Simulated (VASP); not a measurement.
# BaAlGe (P1) in VASP: notebook, part 2 of 2

VASP 6.6.1.

### Step 3. Single point, PBEsol

INCAR reads:

```
SYSTEM = BaAlGe
  ALGO = Fast
  EDIFF = 1E-6
  ENCUT = 520
  GGA = PS
  ISIF = 2
  ISMEAR = 0
  LASPH = .True.
  LCHARG = .True.
  LELF = .True.
  LREAL = .False.
  LVHAR = .True.
  LWAVE = .False.
  NBANDS = 20
  NELM = 60
  PREC = Accurate
  SIGMA = 0.1
```

KPOINTS reads:

```
k-points
0
Gamma
  8 8 6
  0 0 0
```

POSCAR reads:

```
BaAlGe
1.0
    4.3565624380     -0.0087235765      0.0086088914
   -2.1858360579      3.7681217009     -0.0434794471
    0.0103398215     -0.0543305631      5.1905193609
Ba Al Ge
1 1 1
Direct
    0.0194266372      0.0276933527     -0.0149817307
    0.6898229246      0.3379382973      0.5152002809
    0.3574131938      0.6960104617      0.5441350097
```

Potentials or basis: VASP PAW PBE potentials, release 64 (Ba_sv, Al, Ge_d).

On the command line:

```sh
$ cat potpaw_PBE.64/Ba_sv/POTCAR potpaw_PBE.64/Al/POTCAR potpaw_PBE.64/Ge_d/POTCAR > POTCAR
$ mpirun -np 1 vasp_std > vasp.out
```

OUTCAR:

```text
SYSTEM = BaAlGe
   EDIFF = 1E-6
   ENCUT = 520
   GGA = PS
   ISIF = 2
   ISMEAR = 0
   LASPH = .True.
   LREAL = .False.
   NELM = 60
   PREC = Accurate

 ion  position               nearest neighbor table
   1  0.019  0.028  0.985-   3 3.37   3 3.39   3 3.44   2 3.46   2 3.52   2 3.53   2 3.64   2 3.72
                             3 3.80   2 3.82
   2  0.690  0.338  0.515-   3 2.42   3 2.52   3 2.61   1 3.46   1 3.52   1 3.53   1 3.64   1 3.72
                             1 3.82
   3  0.357  0.696  0.544-   2 2.42   2 2.52   2 2.61   1 3.37   1 3.39   1 3.44   1 3.80

  LATTYP: Found a triclinic cell.
 ALAT       =     4.3564332759
 B/A-ratio  =     0.9965118821
 C/A-ratio  =     1.1915284061
 COS(alpha) =     0.0160997883
 COS(beta)  =     0.0200326153
 COS(gamma) =     0.4982222169

  Lattice vectors:

 A1 = (  -2.1858360579,   3.7681217009,  -0.0434794471)
 A2 = (   2.1707263801,   3.7593981244,  -0.0348705557)
 A3 = (  -0.0103398215,   0.0543305631,  -5.1905193609)

Analysis of symmetry for initial positions (statically):
=====================================================================
 Subroutine PRICEL returns:
 Original cell was already a primitive cell.

 Routine SETGRP: Setting up the symmetry group for a
 triclinic supercell.

 Subroutine GETGRP returns: Found  1 space group operations
 (whereof  1 operations were pure point group operations)
 out of a pool of  2 trial point group operations.

The static configuration has the point symmetry C_1 .

Analysis of symmetry for dynamics (positions and initial velocities):
=====================================================================
 Subroutine PRICEL returns:
 Original cell was already a primitive cell.

 Routine SETGRP: Setting up the symmetry group for a
 triclinic supercell.

 Subroutine GETGRP returns: Found  1 space group operations
 (whereof  1 operations were pure point group operations)
 out of a pool of  2 trial point group operations.
[... 114 lines left out ...]
   NELECT =      27.0000    total number of electrons
   NUPDOWN=      -1.0000    fix difference up-down
   EMIN   =  10.00;   EMAX   =-10.00  energy-range for DOS
   EFERMI =   0.00;   METHOD = LEGACY
   ISMEAR =     0;   SIGMA  =   0.10  broadening in eV -4-tet -1-fermi 0-gaus
   EFERMI_NEDOS =   21; number of points for ismear=-14 and -15
   IALGO  =     68    algorithm
   IMIX   =      4    mixing-type and parameters
     AMIX     =   0.40;   BMIX     =  1.00
     AMIX_MAG =   1.60;   BMIX_MAG =  1.00
  volume/ion in A,a.u.               =      28.37       191.43
  Fermi-wavevector in a.u.,A,eV,Ry     =   1.116574  2.110019 16.962888  1.246737
  Thomas-Fermi vector in A             =   2.253189
   LORBIT       =      0    0 simple, 1 ext, 2 COOP (PROOUT), +10 PAW based schemes
   GGA     = PS    functional components
   LHFCALC =     F    Hartree Fock is set to
   AEXX    =    0.0000 exact exchange contribution
   IVDW    =     0    specifies the selected vdW correction
   LEPSILON=     F    determine dielectric tensor
   LRPA    =     F    only Hartree local field effects (RPA)
 non-spin polarized calculation
 RMM-DIIS sequential band-by-band and
 Gauss-broadening in eV      SIGMA  =   0.10
  energy-cutoff  :      520.00
  volume of cell :       85.10
 maximum number of plane-waves:      2308
   NGX = 17   NGY = 17   NGZ = 19

 number of electron      26.9999996 magnetization

 Free energy of the ion-electron system (eV)
  ---------------------------------------------------
  ext. energy  EPLUGINS =         0.00000000
  ---------------------------------------------------
  free energy    TOTEN  =       -12.50226250 eV

  energy without entropy =      -12.49378636  energy(sigma->0) =      -12.49802443

 E-fermi :   3.9873     XC(G=0):  -9.3678

 val. band max:        3.9858425042   @ k =  -0.1250   0.3750   0.5000
 cond. band min:       3.9893882891   @ k =  -0.3750   0.2500   0.5000
 fundamental gap:      0.0035457849
 Fermi energy:         3.9873203406

 k-point     1 :       0.0000    0.0000    0.0000
  band No.  band energies     occupation
      1     -23.8395      2.00000
      2     -20.1674      2.00000
      3     -20.1634      2.00000
      4     -20.1403      2.00000
      5     -20.1350      2.00000
      6     -20.1331      2.00000
[... 541 lines left out ...]
     19       9.1807      0.00000
     20      10.4090      0.00000

 [... further k-points ...]
[... 5 lines left out ...]
  --------------------------------------------------------------------------------------
  -------------------------------------------------------------------------------------
  Total       -0.4755486      0.4258250     -0.3441432      0.2200928      0.1946127      0.0472941
  in kB       -8.9532256      8.0170721     -6.4792363      4.1437212      3.6640030      0.8904133
  external PRESSURE =      -2.4717966 kB  Pullay stress =       0.0000000 kB

 VOLUME and BASIS-vectors are now :
 -----------------------------------------------------------------------------
  energy-cutoff  :      520.00
  volume of cell :       85.10
      direct lattice vectors                 reciprocal lattice vectors
     4.356562438 -0.008723576  0.008608891     0.229803875  0.133316916  0.000937681
    -2.185836058  3.768121701 -0.043479447     0.000526587  0.265721757  0.002780332
     0.010339822 -0.054330563  5.190519361    -0.000376737  0.002004756  0.192680683

 POSITION                                       TOTAL-FORCE (eV/Angst)
 -----------------------------------------------------------------------------------
      0.03429      0.05067      5.11172         0.103591     -0.039047      0.709505
      2.27191      1.23938      2.66540        -0.387827      0.821036     -0.357712
      0.04135      2.58997      2.79716         0.284237     -0.781989     -0.351793
 -----------------------------------------------------------------------------------
    total drift:                               -0.000131     -0.000749      0.000042

  FREE ENERGIE OF THE ION-ELECTRON SYSTEM (eV)
  ---------------------------------------------------
  free  energy   TOTEN  =       -12.5022625048 eV

  energy  without entropy=      -12.4937863621  energy(sigma->0) =      -12.49802443
```

OSZICAR:

```text
N       E                     dE             d eps       ncg     rms          rms(c)
DAV:   1     0.204876955299E+03    0.20488E+03   -0.12552E+04  9192   0.213E+03
DAV:   2     0.127973605156E+02   -0.19208E+03   -0.18458E+03  8488   0.553E+02
DAV:   3    -0.116486383620E+02   -0.24446E+02   -0.24159E+02  9292   0.122E+02
[... 20 lines left out ...]
RMM:  24    -0.125022584712E+02   -0.16338E-05   -0.17586E-05  8114   0.124E-02    0.133E-03
RMM:  25    -0.125022599657E+02   -0.14945E-05   -0.15503E-05  8990   0.126E-02    0.119E-03
RMM:  26    -0.125022609581E+02   -0.99238E-06   -0.11290E-05  7936   0.120E-02    0.141E-03
RMM:  27    -0.125022618370E+02   -0.87885E-06   -0.10026E-05  7618   0.107E-02    0.140E-03
RMM:  28    -0.125022625048E+02   -0.66784E-06   -0.80870E-06  7440   0.109E-02
   1 F= -.12502263E+02 E0= -.12498024E+02  d E =-.847614E-02
```

It took 4.6 min on 1 thread of Intel Xeon 6975P-C (Granite Rapids), shared host; peak memory 0.48 GiB.

Results:

```yaml
Free_energy: -12.5023 eV
Pressure: -0.2 GPa
Largest_force: 0.976 eV/Å
```

Forces in eV/Å, atoms in the order of the input:
```
Ba   0.104 -0.039  0.710
Al  -0.388  0.821 -0.358
Ge   0.284 -0.782 -0.352
```

Caveat: the PAW data sets were made with another functional, which shifts forces and pressure a little; spin-orbit coupling is left out, which moves the levels of the heavy elements.
